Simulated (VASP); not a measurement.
# Ti6CO in VASP: single point with PBE

Aim: the single point of Ti6CO with PBE.

Everything below comes from runs of VASP 6.6.1. Logs are shortened: lines on timing, memory, paths and dates and some standing lists are left out, and cuts for length are marked.

### Step 1. The cell of the first run

The cell holds a slab with vacuum, 8 atoms: a = 4.604 Å, b = 4.604 Å, c = 22.497 Å, α = 90.00°, β = 90.00°, γ = 120.00°.

### Step 2. Single point, PBE

File INCAR:

```
SYSTEM = Ti6CO
PREC = Accurate
ENCUT = 520
EDIFF = 1E-6
ISMEAR = 0
SIGMA = 0.1
LREAL = .False.
LASPH = .True.
NELM = 120
ALGO = Normal
ISIF = 2
LWAVE = .False.
LCHARG = .True.
LDIPOL = .True.
IDIPOL = 3
DIPOL = 0.5 0.5 0.311
GGA = PE
LELF = .True.
LVHAR = .True.
LVACPOTAV = .True.
NBANDS = 51
GGA_COMPAT = .False.
NELMDL = -8
```

File KPOINTS:

```
regular mesh
0
Gamma
  6 6 1
  0 0 0
```

File POSCAR:

```
Ti6CO
1.0
    4.6037402164      0.0000000000      0.0000000000
   -2.3018701082      3.9869559799      0.0000000000
    0.0000000000      0.0000000000     22.4968206792
Ti C O
6 1 1
Direct
    0.6666666667      0.3333333333      0.1778029019
    0.3333333333      0.6666666667      0.2195747837
    0.0000000000      0.0000000000      0.2613466656
    0.6666666667      0.3333333333      0.2980472718
    0.3333333333      0.6666666667      0.3304570052
    0.0000000000      0.0000000000      0.3776898434
    0.3886368442      0.7772736884      0.4132504238
    0.6113631558      1.2227263116      0.4132504238
```

Potentials or basis: VASP PAW PBE potentials, release 64 (Ti_sv, C, O).

Started as:

```console
> cat potpaw_PBE.64/Ti_sv/POTCAR potpaw_PBE.64/C/POTCAR potpaw_PBE.64/O/POTCAR > POTCAR
> mpirun -np 1 vasp_std > vasp.out
```

OUTCAR:

```text
SYSTEM = Ti6CO
   PREC = Accurate
   ENCUT = 520
   EDIFF = 1E-6
   ISMEAR = 0
   LREAL = .False.
   LASPH = .True.
   NELM = 120
   ISIF = 2
   GGA = PE
   NELMDL = -8

 ion  position               nearest neighbor table
   1  0.667  0.333  0.178-   4 2.71   2 2.82   2 2.82   2 2.82
   2  0.333  0.667  0.220-   5 2.49   1 2.82   1 2.82   3 2.82   1 2.82   3 2.82   3 2.82
   3  0.000  0.000  0.261-   6 2.62   4 2.78   4 2.78   4 2.78   2 2.82   2 2.82   2 2.82
   4  0.667  0.333  0.298-   1 2.71   5 2.76   5 2.76   5 2.76   3 2.78   3 2.78   3 2.78
   5  0.333  0.667  0.330-   7 1.91   2 2.49   4 2.76   4 2.76   4 2.76   6 2.86   6 2.86   6 2.86

   6  0.000  0.000  0.378-   3 2.62   5 2.86   5 2.86   5 2.86
   7  0.389  0.777  0.413-   8 1.78   5 1.91
   8  0.611  0.223  0.413-   7 1.78

  LATTYP: Found a hexagonal cell.
 ALAT       =     4.6037402164
 C/A-ratio  =     4.8866399105

  Lattice vectors:

 A1 = (   4.6037402164,   0.0000000000,   0.0000000000)
 A2 = (  -2.3018701082,   3.9869559799,   0.0000000000)
 A3 = (   0.0000000000,   0.0000000000,  22.4968206792)

Analysis of symmetry for initial positions (statically):
=====================================================================
 Subroutine PRICEL returns:
 Original cell was already a primitive cell.

 Routine SETGRP: Setting up the symmetry group for a
 hexagonal supercell.

 Subroutine GETGRP returns: Found  2 space group operations
 (whereof  2 operations were pure point group operations)
 out of a pool of 24 trial point group operations.

The static configuration has the point symmetry C_1h.

Analysis of symmetry for dynamics (positions and initial velocities):
=====================================================================
 Subroutine PRICEL returns:
 Original cell was already a primitive cell.

 Routine SETGRP: Setting up the symmetry group for a
 hexagonal supercell.

 Subroutine GETGRP returns: Found  2 space group operations
 (whereof  2 operations were pure point group operations)
 out of a pool of 24 trial point group operations.

The dynamic configuration has the point symmetry C_1h.

 Subroutine INISYM returns: Found  2 space group operations
 (whereof  2 operations are pure point group operations),
 and found     1 'primitive' translations

----------------------------------------------------------------------------------------

                                     Primitive cell

  volume of cell :     412.9271

  direct lattice vectors                    reciprocal lattice vectors
     4.603740216  0.000000000  0.000000000     0.217214689  0.125408959  0.000000000
    -2.301870108  3.986955980  0.000000000     0.000000000  0.250817918  0.000000000
     0.000000000  0.000000000 22.496820679     0.000000000  0.000000000  0.044450725

  length of vectors
     4.603740216  4.603740216 22.496820679     0.250817918  0.250817918  0.044450725

  position of ions in fractional coordinates (direct lattice)
     0.666666667  0.333333333  0.177802902
     0.333333333  0.666666667  0.219574784
     0.000000000  0.000000000  0.261346666
     0.666666667  0.333333333  0.298047272
     0.333333333  0.666666667  0.330457005
     0.000000000  0.000000000  0.377689843
     0.388636844  0.777273688  0.413250424
     0.611363156  0.222726312  0.413250424

  ion indices of the primitive-cell ions
   primitive index   ion index
                 1           1
                 2           2
                 3           3
                 4           4
                 5           5
                 6           6
                 7           7
                 8           8

----------------------------------------------------------------------------------------

 KPOINTS: regular mesh

Automatic generation of k-mesh.
 Grid dimensions read from file:
 generate k-points for:    6    6    1

 Generating k-lattice:

  Cartesian coordinates                     Fractional coordinates (reciprocal lattice)
     0.036202448  0.020901493  0.000000000     0.166666667  0.000000000  0.000000000
     0.000000000  0.041802986  0.000000000     0.000000000  0.166666667  0.000000000
     0.000000000  0.000000000  0.044450725     0.000000000  0.000000000  1.000000000

  Length of vectors
     0.041802986  0.041802986  0.044450725

  Shift w.r.t. Gamma in fractional coordinates (k-lattice)
     0.000000000  0.000000000  0.000000000

 Subroutine IBZKPT returns following result:
 ===========================================

 Found     13 irreducible k-points:

 Following reciprocal coordinates:
            Coordinates               Weight
  0.000000  0.000000  0.000000      1.000000
  0.166667  0.000000  0.000000      4.000000
  0.000000  0.166667  0.000000      2.000000
  0.333333  0.000000  0.000000      4.000000
  0.000000  0.333333  0.000000      2.000000
  0.500000 -0.000000  0.000000      2.000000
  0.000000  0.500000  0.000000      1.000000
  0.166667  0.166667  0.000000      4.000000
 -0.333333  0.166667  0.000000      2.000000
  0.333333  0.166667  0.000000      4.000000
 -0.166667  0.500000  0.000000      4.000000
  0.500000  0.333333  0.000000      4.000000
  0.333333  0.333333  0.000000      2.000000
   k-points           NKPTS =     13   k-points in BZ     NKDIM =     13   number of bands    NBANDS=     51
   number of dos      NEDOS =    301   number of ions     NIONS =      8
   total plane-waves  NPLWV = 217728
   dimension x,y,z NGX =    36 NGY =   36 NGZ =  168
   dimension x,y,z NGXF=    72 NGYF=   72 NGZF=  336
   ions per type =               6   1   1
   NGX,Y,Z   is equivalent  to a cutoff of  13.00, 13.00, 12.41 a.u.
   NGXF,Y,Z  is equivalent  to a cutoff of  26.00, 26.00, 24.83 a.u.
 SYSTEM =  Ti6CO
   PREC   = accura    normal or accurate (medium, high low for compatibility)
   ISTART =      0    job   : 0-new  1-cont  2-samecut
   ICHARG =      2    charge: 1-file 2-atom 10-const
   ISPIN  =      1    spin polarized calculation?
   LNONCOLLINEAR =      F non collinear calculations
   LSORBIT =      F    spin-orbit coupling
   LASPH  =      T    aspherical Exc in radial PAW
   ENCUT  =  520.0 eV  38.22 Ry    6.18 a.u.   8.56  8.56 41.83*2*pi/ulx,y,z
   NELM   =    120;   NELMIN=  2; NELMDL= -8     # of ELM steps
   EDIFF  = 0.1E-05   stopping-criterion for ELM
   LREAL  =      F    real-space projection
   EDIFFG = 0.1E-04   stopping-criterion for IOM
   NSW    =      0    number of steps for IOM
   IBRION =     -1    ionic relax: 0-MD 1-quasi-New 2-CG
   NFREE  =      0    steps in history (QN), initial steepest desc. (CG)
   ISIF   =      2    stress and relaxation
   ISYM   =      2    0-nonsym 1-usesym 2-fastsym
   POTIM  = 0.5000    time-step for ionic-motion
   TEBEG  =    0.0;   TEEND  =   0.0 temperature during run
   PSTRESS=    0.0 pullay stress
   NELECT =      82.0000    total number of electrons
   NUPDOWN=      -1.0000    fix difference up-down
   EMIN   =  10.00;   EMAX   =-10.00  energy-range for DOS
   EFERMI =   0.00;   METHOD = LEGACY
   ISMEAR =     0;   SIGMA  =   0.10  broadening in eV -4-tet -1-fermi 0-gaus
   EFERMI_NEDOS =   21; number of points for ismear=-14 and -15
   IALGO  =     38    algorithm
   IMIX   =      4    mixing-type and parameters
     AMIX     =   0.40;   BMIX     =  1.00
     AMIX_MAG =   1.60;   BMIX_MAG =  1.00
  volume/ion in A,a.u.               =      51.62       348.32
  Fermi-wavevector in a.u.,A,eV,Ry     =   0.955113  1.804903 12.411803  0.912242
  Thomas-Fermi vector in A             =   2.083922
   LORBIT       =      0    0 simple, 1 ext, 2 COOP (PROOUT), +10 PAW based schemes
   GGA     = PE    functional components
   LHFCALC =     F    Hartree Fock is set to
   AEXX    =    0.0000 exact exchange contribution
   IVDW    =     0    specifies the selected vdW correction
   LEPSILON=     F    determine dielectric tensor
   LRPA    =     F    only Hartree local field effects (RPA)
 non-spin polarized calculation
 Gauss-broadening in eV      SIGMA  =   0.10
  energy-cutoff  :      520.00
  volume of cell :      412.93
 maximum number of plane-waves:     11163
 NGX is ok and might be reduce to    36
   NGX = 17   NGY = 17   NGZ = 83

 dipolmoment           0.000000      0.000000     -0.239287 electrons x Angstroem

 number of electron      81.9999979 magnetization

 dipolmoment           0.000000      0.000000      0.237245 electrons x Angstroem

 Free energy of the ion-electron system (eV)
  ---------------------------------------------------
  ext. energy  EPLUGINS =         0.00000000
  ---------------------------------------------------
  free energy    TOTEN  =       -56.04871668 eV

  energy without entropy =      -55.97748886  energy(sigma->0) =      -56.01310277

 E-fermi :  -0.9163     XC(G=0):  -4.1803

 val. band max:       -0.9211304465   @ k =  -0.3333   0.1667   0.0000
 cond. band min:      -0.8850171724   @ k =  -0.1667   0.5000   0.0000
 fundamental gap:      0.0361132742
 Fermi energy:        -0.9163448923

 k-point     1 :       0.0000    0.0000    0.0000
  band No.  band energies     occupation
      1     -58.2752      2.00000
      2     -57.9835      2.00000
      3     -57.5041      2.00000
      4     -57.3623      2.00000
      5     -57.2660      2.00000
      6     -56.8722      2.00000
[... 43 lines left out ...]
     50       0.8369      0.00000
     51       0.8868      0.00000

 k-point     2 :       0.1667    0.0000    0.0000
  band No.  band energies     occupation
      1     -58.2749      2.00000
      2     -57.9828      2.00000
      3     -57.4996      2.00000
      4     -57.3611      2.00000
      5     -57.2716      2.00000
      6     -56.8736      2.00000
[... 586 lines left out ...]
 k-point    13 :       0.3333    0.3333    0.0000
  band No.  band energies     occupation
      1     -58.2740      2.00000
      2     -57.9804      2.00000
      3     -57.4839      2.00000
      4     -57.3498      2.00000
      5     -57.2980      2.00000
      6     -56.8784      2.00000
[... 43 lines left out ...]
     50       0.3900      0.00000
     51       0.5008      0.00000

------------------------ aborting loop because EDIFF is reached ----------------------------------------

  FORCE on cell =-STRESS in cart. coord.  units (eV):
  Direction    XX          YY          ZZ          XY          YZ          ZX
  --------------------------------------------------------------------------------------
  -------------------------------------------------------------------------------------
  Total       -7.9770459     -6.9213684     -2.2901298      0.0000000     -0.0115006      0.0000000
  in kB      -30.9513273    -26.8552470     -8.8858155      0.0000000     -0.0446227      0.0000000
  external PRESSURE =     -22.2307966 kB  Pullay stress =       0.0000000 kB

 VOLUME and BASIS-vectors are now :
 -----------------------------------------------------------------------------
  energy-cutoff  :      520.00
  volume of cell :      412.93
      direct lattice vectors                 reciprocal lattice vectors
     4.603740216  0.000000000  0.000000000     0.217214689  0.125408959  0.000000000
    -2.301870108  3.986955980  0.000000000     0.000000000  0.250817918  0.000000000
     0.000000000  0.000000000 22.496820679     0.000000000  0.000000000  0.044450725

 POSITION                                       TOTAL-FORCE (eV/Angst)
 -----------------------------------------------------------------------------------
      2.30187      1.32899      4.00000        -0.000000      0.080254      0.174067
     -0.00000      2.65797      4.93973        -0.000000     -0.094833      0.450398
      0.00000      0.00000      5.87947        -0.000000     -0.099231     -0.790990
      2.30187      1.32899      6.70512        -0.000000     -0.288041      0.355796
     -0.00000      2.65797      7.43423        -0.000000      0.484009     -0.416339
      0.00000      0.00000      8.49682         0.000000      0.229943      2.396461
      0.00000      3.09896      9.29682         0.000000      3.199924     -0.143869
      2.30187      0.88800      9.29682        -0.000000     -3.512025     -2.025524
 -----------------------------------------------------------------------------------
    total drift:                                0.000002     -0.000135      0.000225

  FREE ENERGIE OF THE ION-ELECTRON SYSTEM (eV)
  ---------------------------------------------------
  free  energy   TOTEN  =       -56.0487166757 eV

  energy  without entropy=      -55.9774888560  energy(sigma->0) =      -56.01310277

 vacuum level on the upper side and lower side of the slab         4.717         2.379
```

Run time: 20 min. Hardware: 1 thread of Intel Xeon Platinum 8488C (Sapphire Rapids), shared host; peak memory 0.6 GiB.

What came out:

- Free energy: -56.0487 eV
- Largest force: 4.054 eV/Å
- Band gap on the k mesh: zero (bands 41 and 42 overlap by 0.13 eV)

Forces in eV/Å, atoms in the order of the input:
```
Ti   0.000  0.080  0.174
Ti   0.000 -0.095  0.450
Ti   0.000 -0.099 -0.791
Ti   0.000 -0.288  0.356
Ti   0.000  0.484 -0.416
Ti   0.000  0.230  2.396
C    0.000  3.200 -0.144
O    0.000 -3.512 -2.026
```

Levels at points of the mesh, in eV from the Fermi level:
```
           k point  band 39  band 40  band 41  band 42  band 43  band 44
(0.00, 0.00, 0.00)    -0.46    -0.45    -0.07    -0.06     0.31     0.47
(0.50, 0.00, 0.00)    -0.42    -0.30    -0.22    -0.06     0.18     0.26
(0.00, 0.50, 0.00)    -0.42    -0.37    -0.18    -0.03     0.13     0.42
```

The gap in the log of VASP goes by the Fermi energy; the results here count the filled bands.